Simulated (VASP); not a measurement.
# How U changes RbMnBr3, part 2 of 4

What does DFT+U do to RbMnBr3? The start is a cell from a database of measured crystal structures.

VASP 6.6.1, plane waves and PAW; the level of theory is named at each step.

Still holding for the runs below: The magnetic state follows from one typed start and may not be the lowest.

So far, largest spin moment in the PAW sphere (μB): step 2 (series over U, start order fm, U 0) 4.36.

## (3) Series over U, start order AFM, U 0

This step: PBEsol, spin-polarised from an antiferromagnetic start; plane waves and PAW (Rb_pv, Br, Mn) (VASP 6.6.1).

INCAR

```
SYSTEM = RbMnBr3
PREC = Normal
ENCUT = 350
EDIFF = 1E-06
NELM = 150
ISMEAR = 0
SIGMA = 0.05
LREAL = .FALSE.
ALGO = Normal
GGA = PS
NBANDS = 45
ISPIN = 2
MAGMOM = 0 0 0 0 0 0 0 0 4 -4
LMAXMIX = 4
LORBIT = 11
LWAVE = .FALSE.
LCHARG = .FALSE.
KPAR = 2
AMIX = 0.2
BMIX = 1E-04
AMIX_MAG = 0.8
BMIX_MAG = 1E-04
NEDOS = 1200
LASPH = .TRUE.
```

POSCAR

```
RbMnBr3
1.0
    7.5600000000      0.0000000000      0.0000000000
   -3.7800000000      6.5471520526      0.0000000000
    0.0000000000      0.0000000000      6.3500000000
Rb Br Mn
2 6 2
Direct
    0.6666666667      0.3333333333      0.2500000000
    0.3333333333      0.6666666667      0.7500000000
    0.3299999999      0.1650000000      0.7500000000
    0.1650000000      0.8350000000      0.2500000000
    0.8350000000      0.6700000001      0.7500000000
    0.6700000001      0.8350000000      0.2500000000
    0.8350000000      0.1650000000      0.7500000000
    0.1650000000      0.3299999999      0.2500000000
    0.0000000000      0.0000000000      0.5000000000
    0.0000000000      0.0000000000      0.0000000000
```

KPOINTS

```
Automatic mesh
0
Gamma
3 3 3
0 0 0
```

Potentials, in the order of the species: Rb_pv, Br and Mn (PBE family, release 64).

Run with:

```sh
$ mpirun -np 2 vasp_std
```

What it wrote:

```text
[banner, memory and clock lines left out]
running    2 mpi-ranks, on    1 nodes
 distrk:  each k-point on    1 cores,    2 groups
 distr:  one band on    1 cores,    1 groups

 POSCAR found type information on POSCAR RbBrMn
 POSCAR found :  3 types and      10 ions
 [... a notice as in an earlier step ...]

 LDA part: xc-table for (Slater+PW92), standard interpolation
 POSCAR, INCAR and KPOINTS ok, starting setup
 FFT: planning ... GRIDC
 FFT: planning ... GRID_SOFT
 FFT: planning ... GRID
 WAVECAR not read
 entering main loop
       N       E                     dE             d eps       ncg     rms          rms(c)
DAV:   1     0.515173012145E+03    0.51517E+03   -0.21564E+04  1080   0.992E+02
DAV:   2     0.354400871113E+02   -0.47973E+03   -0.46285E+03  1176   0.286E+02
DAV:   3    -0.409064846310E+02   -0.76347E+02   -0.74989E+02  1568   0.108E+02
DAV:   4    -0.458565579450E+02   -0.49501E+01   -0.49196E+01  1504   0.325E+01
DAV:   5    -0.460087298784E+02   -0.15217E+00   -0.15190E+00  1472   0.573E+00    0.172E+01
DAV:   6    -0.440395228808E+02    0.19692E+01   -0.10991E+01  1667   0.272E+01    0.160E+01
DAV:   7    -0.440865898630E+02   -0.47067E-01   -0.13575E+00  1584   0.857E+00    0.125E+01
DAV:   8    -0.440355249275E+02    0.51065E-01   -0.26254E-01  1552   0.259E+00    0.766E+00
DAV:   9    -0.440146451899E+02    0.20880E-01   -0.18560E-01  1656   0.609E+00    0.245E+00
DAV:  10    -0.440161353349E+02   -0.14901E-02   -0.53540E-02  1640   0.360E+00    0.587E-01
DAV:  11    -0.440140905653E+02    0.20448E-02   -0.90096E-03  1592   0.730E-01    0.532E-01
DAV:  12    -0.440134266605E+02    0.66390E-03   -0.59284E-03  1552   0.453E-01    0.273E-01
DAV:  13    -0.440134763542E+02   -0.49694E-04   -0.58870E-04  1224   0.982E-02    0.152E-01
DAV:  14    -0.440134573362E+02    0.19018E-04   -0.19139E-04  1584   0.285E-01    0.467E-02
DAV:  15    -0.440134716177E+02   -0.14281E-04   -0.53499E-05  1584   0.510E-02    0.185E-02
DAV:  16    -0.440134728337E+02   -0.12160E-05   -0.46536E-06  1128   0.939E-03    0.612E-03
DAV:  17    -0.440134728420E+02   -0.82773E-08   -0.55190E-07   720   0.959E-03
   1 F= -.44013473E+02 E0= -.44013473E+02  d E =-.110600E-10  mag=    -0.0000
```

Run time: 25 s. Hardware: 2 MPI ranks of Intel Xeon 6975P-C (Granite Rapids), shared host; peak memory 0.52 GiB.

OUTCAR, selected parts (step 3):

```text
 Found      6 irreducible k-points:

   NELECT =      70.0000    total number of electrons

 E-fermi :   0.2343

 spin component 1
 k-point     1 :       0.0000    0.0000    0.0000
  band No.  band energies     occupation
    ...
     31      -1.2796      1.00000
     32      -1.2796      1.00000
     33      -0.9132      1.00000
     34      -0.0305      1.00000
     35      -0.0305      1.00000
     36       2.0739      0.00000
     37       2.1752      0.00000
     38       2.1752      0.00000
     39       2.9118      0.00000
     40       2.9802      0.00000
    ...

 k-point     2 :       0.3333   -0.0000    0.0000
  band No.  band energies     occupation
    ...
     31      -1.3103      1.00000
     32      -1.2698      1.00000
     33      -1.1911      1.00000
     34      -0.2967      1.00000
     35      -0.0323      1.00000
     36       2.1323      0.00000
     37       2.1960      0.00000
     38       2.2808      0.00000
     39       2.7710      0.00000
     40       2.9897      0.00000
    ...

 k-point     3 :       0.3333    0.3333    0.0000
  band No.  band energies     occupation
    ...
     31      -1.3287      1.00000
     32      -1.3287      1.00000
     33      -1.2229      1.00000
     34      -0.2254      1.00000
     35      -0.2254      1.00000
     36       2.1707      0.00000
     37       2.2661      0.00000
     38       2.2661      0.00000
     39       2.8352      0.00000
     40       2.8352      0.00000
    ...

 k-point     4 :       0.0000    0.0000    0.3333
  band No.  band energies     occupation
    ...
     31      -1.2057      1.00000
     32      -1.2057      1.00000
     33      -1.1017      1.00000
     34       0.0021      1.00000
     35       0.0021      1.00000
     36       1.9647      0.00000
     37       2.1531      0.00000
     38       2.1531      0.00000
     39       2.9709      0.00000
     40       2.9709      0.00000
    ...

  Total       -2.8138459     -2.8138459     -2.3767633      0.0000000      0.0000000      0.0000000
  in kB      -14.3437578    -14.3437578    -12.1157016      0.0000000      0.0000000      0.0000000
  external PRESSURE =     -13.6010724 kB  Pullay stress =       0.0000000 kB

 POSITION                                       TOTAL-FORCE (eV/Angst)
 -----------------------------------------------------------------------------------
      3.78000      2.18238      1.58750        -0.000000     -0.000000      0.000000
     -0.00000      4.36477      4.76250        -0.000000     -0.000000      0.000000
      1.87110      1.08028      4.76250        -0.235580     -0.136012      0.000000
     -1.90890      5.46687      1.58750        -0.235580      0.136012     -0.000000
      3.78000      4.38659      4.76250        -0.000000      0.272024      0.000000
      1.90890      5.46687      1.58750         0.235580      0.136012      0.000000
      5.68890      1.08028      4.76250         0.235580     -0.136012      0.000000
      0.00000      2.16056      1.58750         0.000000     -0.272024     -0.000000
      0.00000      0.00000      3.17500        -0.000000     -0.000000      0.000000
      0.00000      0.00000      0.00000        -0.000000     -0.000000      0.000000
 -----------------------------------------------------------------------------------
    total drift:                               -0.000001      0.000000     -0.000000

  FREE ENERGIE OF THE ION-ELECTRON SYSTEM (eV)
  ---------------------------------------------------
  free  energy   TOTEN  =       -44.0134728420 eV

  energy  without entropy=      -44.0134728420  energy(sigma->0) =      -44.01347284

 total charge
# of ion       s       p       d       tot
------------------------------------------
    1        0.030   5.952   0.036   6.019
    2        0.030   5.952   0.036   6.019
    3        1.602   3.238   0.013   4.853
    4        1.602   3.238   0.013   4.853
    5        1.602   3.238   0.013   4.853
    6        1.602   3.238   0.013   4.853
    7        1.602   3.238   0.013   4.853
    8        1.602   3.238   0.013   4.853
    9        0.207   0.203   4.905   5.314
   10        0.207   0.203   4.905   5.314
--------------------------------------------------
tot         10.085  31.735   9.962  51.783

 magnetization (x)
# of ion       s       p       d       tot
------------------------------------------
    1        0.000   0.000   0.000   0.000
    2        0.000   0.000   0.000   0.000
    3        0.000   0.000   0.000   0.000
    4        0.000   0.000   0.000   0.000
    5        0.000   0.000   0.000   0.000
    6        0.000   0.000   0.000   0.000
    7        0.000   0.000   0.000   0.000
    8        0.000   0.000   0.000   0.000
    9        0.030   0.024   4.273   4.328
   10       -0.030  -0.024  -4.273  -4.328
--------------------------------------------------
tot          0.000  -0.000   0.000  -0.000

[... 9 parts as in an earlier step ...]

[... 5 further parts left out ...]
```

This step gave:

```yaml
electronic_cycles: 17
free_energy_toten: -44.01 eV
fermi_energy: 0.2343 eV
gap_on_the_k_mesh: 1.956 eV
least_direct_gap_on_the_k_mesh: 1.963 eV
```

Spin moment in the PAW sphere by atom:

| atom | spin moment in the PAW sphere (μB) |
| --- | --- |
| Rb1 | 0.00 |
| Rb2 | 0.00 |
| Br3 | 0.00 |
| Br4 | 0.00 |
| Br5 | 0.00 |
| Br6 | 0.00 |
| Br7 | 0.00 |
| Br8 | 0.00 |
| Mn9 | 4.33 |
| Mn10 | -4.33 |

Force by atom:

| atom | x (eV/Å) | y (eV/Å) | z (eV/Å) | size |
| --- | --- | --- | --- | --- |
| Rb1 | 0.000 | 0.000 | 0.000 | 0.000 |
| Rb2 | 0.000 | 0.000 | 0.000 | 0.000 |
| Br3 | -0.236 | -0.136 | 0.000 | 0.272 |
| Br4 | -0.236 | 0.136 | 0.000 | 0.272 |
| Br5 | 0.000 | 0.272 | 0.000 | 0.272 |
| Br6 | 0.236 | 0.136 | 0.000 | 0.272 |
| Br7 | 0.236 | -0.136 | 0.000 | 0.272 |
| Br8 | 0.000 | -0.272 | 0.000 | 0.272 |
| Mn9 | 0.000 | 0.000 | 0.000 | 0.000 |
| Mn10 | 0.000 | 0.000 | 0.000 | 0.000 |

Energy at zero smearing: -44.01347 eV.

The run ends at a pressure of -1.36 GPa, with forces up to 0.27 eV/Å.

## (4) Series over U, start order fm, U 1

This step: PBEsol, DFT+U (Mn d 1 eV), spin-polarised from a ferromagnetic start; plane waves and PAW (Rb_pv, Br, Mn) (VASP 6.6.1).

Edit INCAR of step 3 so:

```diff
@@ -12,3 +12,10 @@
 ISPIN = 2
-MAGMOM = 0 0 0 0 0 0 0 0 4 -4
+MAGMOM = 0 0 0 0 0 0 0 0 4 4
+LDAU = .TRUE.
+LDAUTYPE = 2
+LDAUL = -1 -1 2
+LDAUU = 0 0 1
+LDAUJ = 0 0 0
+LDAUPRINT = 1
+LASPH = .TRUE.
 LMAXMIX = 4
@@ -23,2 +30 @@
 NEDOS = 1200
-LASPH = .TRUE.
```

POSCAR is that of step 3.

KPOINTS is that of step 3.

Run with:

```sh
$ mpirun -np 2 vasp_std
```

What it wrote:

```text
[... set-up lines as in an earlier step ...]
 entering main loop
       N       E                     dE             d eps       ncg     rms          rms(c)
DAV:   1     0.517371306573E+03    0.51737E+03   -0.21648E+04  1080   0.995E+02
DAV:   2     0.278080964128E+02   -0.48956E+03   -0.47341E+03  1240   0.287E+02
DAV:   3    -0.406432085733E+02   -0.68451E+02   -0.64556E+02  1480   0.104E+02
DAV:   4    -0.447121049673E+02   -0.40689E+01   -0.40437E+01  1496   0.314E+01
[...]
DAV:  14    -0.432841273349E+02   -0.81421E-05   -0.62852E-05  1579   0.102E-01    0.528E-02
DAV:  15    -0.432841393062E+02   -0.11971E-04   -0.25598E-05  1288   0.204E-02    0.143E-02
DAV:  16    -0.432841389968E+02    0.30940E-06   -0.17407E-06   846   0.952E-03
   1 F= -.43284139E+02 E0= -.43284139E+02  d E =-.894729E-12  mag=    10.0000
```

It took 24 s on 2 MPI ranks; peak memory 0.52 GiB.

OUTCAR, selected parts (step 4):

```text
  Total       -2.1503583     -2.1503583     -0.6835914      0.0000000      0.0000000      0.0000000
  in kB      -10.9615877    -10.9615877     -3.4846506      0.0000000      0.0000000      0.0000000
  external PRESSURE =      -8.4692754 kB  Pullay stress =       0.0000000 kB

 POSITION                                       TOTAL-FORCE (eV/Angst)
 -----------------------------------------------------------------------------------
      3.78000      2.18238      1.58750         0.000000     -0.000000      0.000000
     -0.00000      4.36477      4.76250         0.000000     -0.000000      0.000000
      1.87110      1.08028      4.76250        -0.163322     -0.094294      0.000000
     -1.90890      5.46687      1.58750        -0.163322      0.094294     -0.000000
      3.78000      4.38659      4.76250         0.000000      0.188588     -0.000000
      1.90890      5.46687      1.58750         0.163322      0.094294     -0.000000
      5.68890      1.08028      4.76250         0.163322     -0.094294      0.000000
      0.00000      2.16056      1.58750        -0.000000     -0.188588      0.000000
      0.00000      0.00000      3.17500         0.000000     -0.000000      0.000000
      0.00000      0.00000      0.00000         0.000000     -0.000000      0.000000
 -----------------------------------------------------------------------------------
    total drift:                               -0.000001      0.000000     -0.000000

  FREE ENERGIE OF THE ION-ELECTRON SYSTEM (eV)
  ---------------------------------------------------
  free  energy   TOTEN  =       -43.2841389968 eV

  energy  without entropy=      -43.2841389968  energy(sigma->0) =      -43.28413900

 magnetization (x)
# of ion       s       p       d       tot
------------------------------------------
    1        0.002   0.003   0.002   0.006
    2        0.002   0.003   0.002   0.006
    3        0.006   0.057   0.004   0.066
    4        0.006   0.057   0.004   0.066
    5        0.006   0.057   0.004   0.066
    6        0.006   0.057   0.004   0.066
    7        0.006   0.057   0.004   0.066
    8        0.006   0.057   0.004   0.066
    9        0.029   0.024   4.371   4.424
   10        0.029   0.024   4.371   4.424
--------------------------------------------------
tot          0.096   0.393   8.770   9.259

[... 2 parts as in an earlier step ...]

[... 1 further part left out ...]
[key lines of the parts left out:]
E-fermi :   0.3618
```

Energy at zero smearing: -43.28414 eV.

The run ends at a pressure of -0.85 GPa, with forces up to 0.19 eV/Å.

## (5) Series over U, start order AFM, U 1

This step: PBEsol, DFT+U (Mn d 1 eV), spin-polarised from an antiferromagnetic start; plane waves and PAW (Rb_pv, Br, Mn) (VASP 6.6.1).

Edit INCAR of step 4 so:

```diff
@@ -12,3 +12,3 @@
 ISPIN = 2
-MAGMOM = 0 0 0 0 0 0 0 0 4 4
+MAGMOM = 0 0 0 0 0 0 0 0 4 -4
 LDAU = .TRUE.
```

POSCAR is that of step 4.

KPOINTS is that of step 4.

Run with:

```sh
$ mpirun -np 2 vasp_std
```

What it wrote:

```text
[... set-up lines as in an earlier step ...]
 entering main loop
       N       E                     dE             d eps       ncg     rms          rms(c)
DAV:   1     0.516694789624E+03    0.51669E+03   -0.21575E+04  1080   0.992E+02
DAV:   2     0.398157314420E+02   -0.47688E+03   -0.45986E+03  1168   0.285E+02
DAV:   3    -0.398046596966E+02   -0.79620E+02   -0.78392E+02  1552   0.110E+02
DAV:   4    -0.449063856095E+02   -0.51017E+01   -0.50738E+01  1520   0.336E+01
[...]
DAV:  14    -0.433885954694E+02    0.29787E-05   -0.10310E-04  1584   0.203E-01    0.526E-02
DAV:  15    -0.433886106588E+02   -0.15189E-04   -0.46020E-05  1248   0.306E-02    0.156E-02
DAV:  16    -0.433886110865E+02   -0.42766E-06   -0.37341E-06  1216   0.117E-02
   1 F= -.43388611E+02 E0= -.43388611E+02  d E =-.358241E-11  mag=    -0.0000
```

Run time: 24 s. Hardware: 2 MPI ranks; peak memory 0.52 GiB; 46 s of CPU time.

Parts of OUTCAR (step 5):

```text
  Total       -2.4050540     -2.4050540     -1.6417900      0.0000000      0.0000000     -0.0000000
  in kB      -12.2599150    -12.2599150     -8.3691286      0.0000000      0.0000000     -0.0000000
  external PRESSURE =     -10.9629862 kB  Pullay stress =       0.0000000 kB

 POSITION                                       TOTAL-FORCE (eV/Angst)
 -----------------------------------------------------------------------------------
      3.78000      2.18238      1.58750         0.000000      0.000000      0.000000
     -0.00000      4.36477      4.76250         0.000000      0.000000      0.000000
      1.87110      1.08028      4.76250        -0.184550     -0.106550     -0.000000
     -1.90890      5.46687      1.58750        -0.184550      0.106550     -0.000000
      3.78000      4.38659      4.76250         0.000000      0.213100      0.000000
      1.90890      5.46687      1.58750         0.184550      0.106550      0.000000
      5.68890      1.08028      4.76250         0.184550     -0.106550      0.000000
      0.00000      2.16056      1.58750         0.000000     -0.213100     -0.000000
      0.00000      0.00000      3.17500         0.000000      0.000000      0.000000
      0.00000      0.00000      0.00000         0.000000      0.000000      0.000000
 -----------------------------------------------------------------------------------
    total drift:                               -0.000001      0.000000     -0.000000

  FREE ENERGIE OF THE ION-ELECTRON SYSTEM (eV)
  ---------------------------------------------------
  free  energy   TOTEN  =       -43.3886110865 eV

  energy  without entropy=      -43.3886110865  energy(sigma->0) =      -43.38861109

 magnetization (x)
# of ion       s       p       d       tot
------------------------------------------
    1        0.000   0.000   0.000   0.000
    2        0.000   0.000   0.000   0.000
    3        0.000   0.000   0.000   0.000
    4        0.000   0.000   0.000   0.000
    5        0.000   0.000   0.000   0.000
    6        0.000   0.000   0.000   0.000
    7        0.000   0.000   0.000   0.000
    8        0.000   0.000   0.000   0.000
    9        0.031   0.025   4.345   4.401
   10       -0.031  -0.025  -4.345  -4.401
--------------------------------------------------
tot          0.000   0.000   0.000   0.000

[... 2 parts as in an earlier step ...]

[... 1 further part left out ...]
[key lines of the parts left out:]
E-fermi :   0.0270
```

Energy at zero smearing: -43.38861 eV.

The run ends at a pressure of -1.10 GPa, with forces up to 0.21 eV/Å.

## (6) Series over U, start order fm, U 3

This step: PBEsol, DFT+U (Mn d 3 eV), spin-polarised from a ferromagnetic start; plane waves and PAW (Rb_pv, Br, Mn) (VASP 6.6.1).

Edit INCAR of step 5 so:

```diff
@@ -12,3 +12,3 @@
 ISPIN = 2
-MAGMOM = 0 0 0 0 0 0 0 0 4 -4
+MAGMOM = 0 0 0 0 0 0 0 0 4 4
 LDAU = .TRUE.
@@ -16,3 +16,3 @@
 LDAUL = -1 -1 2
-LDAUU = 0 0 1
+LDAUU = 0 0 3
 LDAUJ = 0 0 0
```

POSCAR is that of step 5.

KPOINTS is that of step 5.

Run with:

```sh
$ mpirun -np 2 vasp_std
```

What it wrote:

```text
[... set-up lines as in an earlier step ...]
 entering main loop
       N       E                     dE             d eps       ncg     rms          rms(c)
DAV:   1     0.519591086396E+03    0.51959E+03   -0.21694E+04  1080   0.995E+02
DAV:   2     0.305699797903E+02   -0.48902E+03   -0.47336E+03  1237   0.286E+02
DAV:   3    -0.389610315429E+02   -0.69531E+02   -0.65438E+02  1424   0.106E+02
DAV:   4    -0.430296933342E+02   -0.40687E+01   -0.40437E+01  1520   0.325E+01
[...]
DAV:  14    -0.422338385672E+02   -0.15154E-04   -0.32855E-05  1552   0.440E-02    0.559E-02
DAV:  15    -0.422338500763E+02   -0.11509E-04   -0.18571E-05  1262   0.181E-02    0.135E-02
DAV:  16    -0.422338495317E+02    0.54464E-06   -0.16941E-06   846   0.870E-03
   1 F= -.42233850E+02 E0= -.42233850E+02  d E =-.125958E-11  mag=    10.0000
```

Wall time 24 s (2 MPI ranks); peak memory 0.52 GiB; 46 s of CPU time.

OUTCAR, selected parts (step 6):

```text
  Total       -1.5728446     -1.5728446      0.2420812     -0.0000000      0.0000000      0.0000000
  in kB       -8.0176750     -8.0176750      1.2340243     -0.0000000      0.0000000      0.0000000
  external PRESSURE =      -4.9337752 kB  Pullay stress =       0.0000000 kB

 POSITION                                       TOTAL-FORCE (eV/Angst)
 -----------------------------------------------------------------------------------
      3.78000      2.18238      1.58750        -0.000000      0.000000      0.000000
     -0.00000      4.36477      4.76250        -0.000000      0.000000      0.000000
      1.87110      1.08028      4.76250        -0.086189     -0.049761      0.000000
     -1.90890      5.46687      1.58750        -0.086189      0.049761     -0.000000
      3.78000      4.38659      4.76250         0.000000      0.099523     -0.000000
      1.90890      5.46687      1.58750         0.086189      0.049761      0.000000
      5.68890      1.08028      4.76250         0.086189     -0.049761      0.000000
      0.00000      2.16056      1.58750        -0.000000     -0.099523      0.000000
      0.00000      0.00000      3.17500        -0.000000      0.000000      0.000000
      0.00000      0.00000      0.00000        -0.000000      0.000000      0.000000
 -----------------------------------------------------------------------------------
    total drift:                               -0.000001      0.000000     -0.000000

  FREE ENERGIE OF THE ION-ELECTRON SYSTEM (eV)
  ---------------------------------------------------
  free  energy   TOTEN  =       -42.2338495317 eV

  energy  without entropy=      -42.2338495317  energy(sigma->0) =      -42.23384953

 magnetization (x)
# of ion       s       p       d       tot
------------------------------------------
    1        0.001   0.002   0.002   0.005
    2        0.001   0.002   0.002   0.005
    3        0.005   0.041   0.003   0.049
    4        0.005   0.041   0.003   0.049
    5        0.005   0.041   0.003   0.049
    6        0.005   0.041   0.003   0.049
    7        0.005   0.041   0.003   0.049
    8        0.005   0.041   0.003   0.049
    9        0.031   0.025   4.478   4.533
   10        0.031   0.025   4.478   4.533
--------------------------------------------------
tot          0.093   0.298   8.978   9.369

[... 2 parts as in an earlier step ...]

[... 1 further part left out ...]
[key lines of the parts left out:]
E-fermi :   0.0215
```

Energy at zero smearing: -42.23385 eV.

The run ends at a pressure of -0.49 GPa, with forces up to 0.100 eV/Å.

[end of part 2 of 4]

[Lines on the potential files, build, host, timing and source positions are cut from VASP's logs without a mark.]

[Logs are printed without paths, hosts, clocks, repeated set-up lines and the standing remarks that a program may print on its own settings, such as how far it seeks lower states.]

[Hosts, paths, dates, database ids (printed as entryN), source tags and the programs' standing remarks are cut or masked in the printed files.]

[Runs that stopped without an error message from VASP are left out.]

[In band tables of VASP the shares of atoms and orbitals are scaled to a sum of 1 inside the atoms' spheres.]
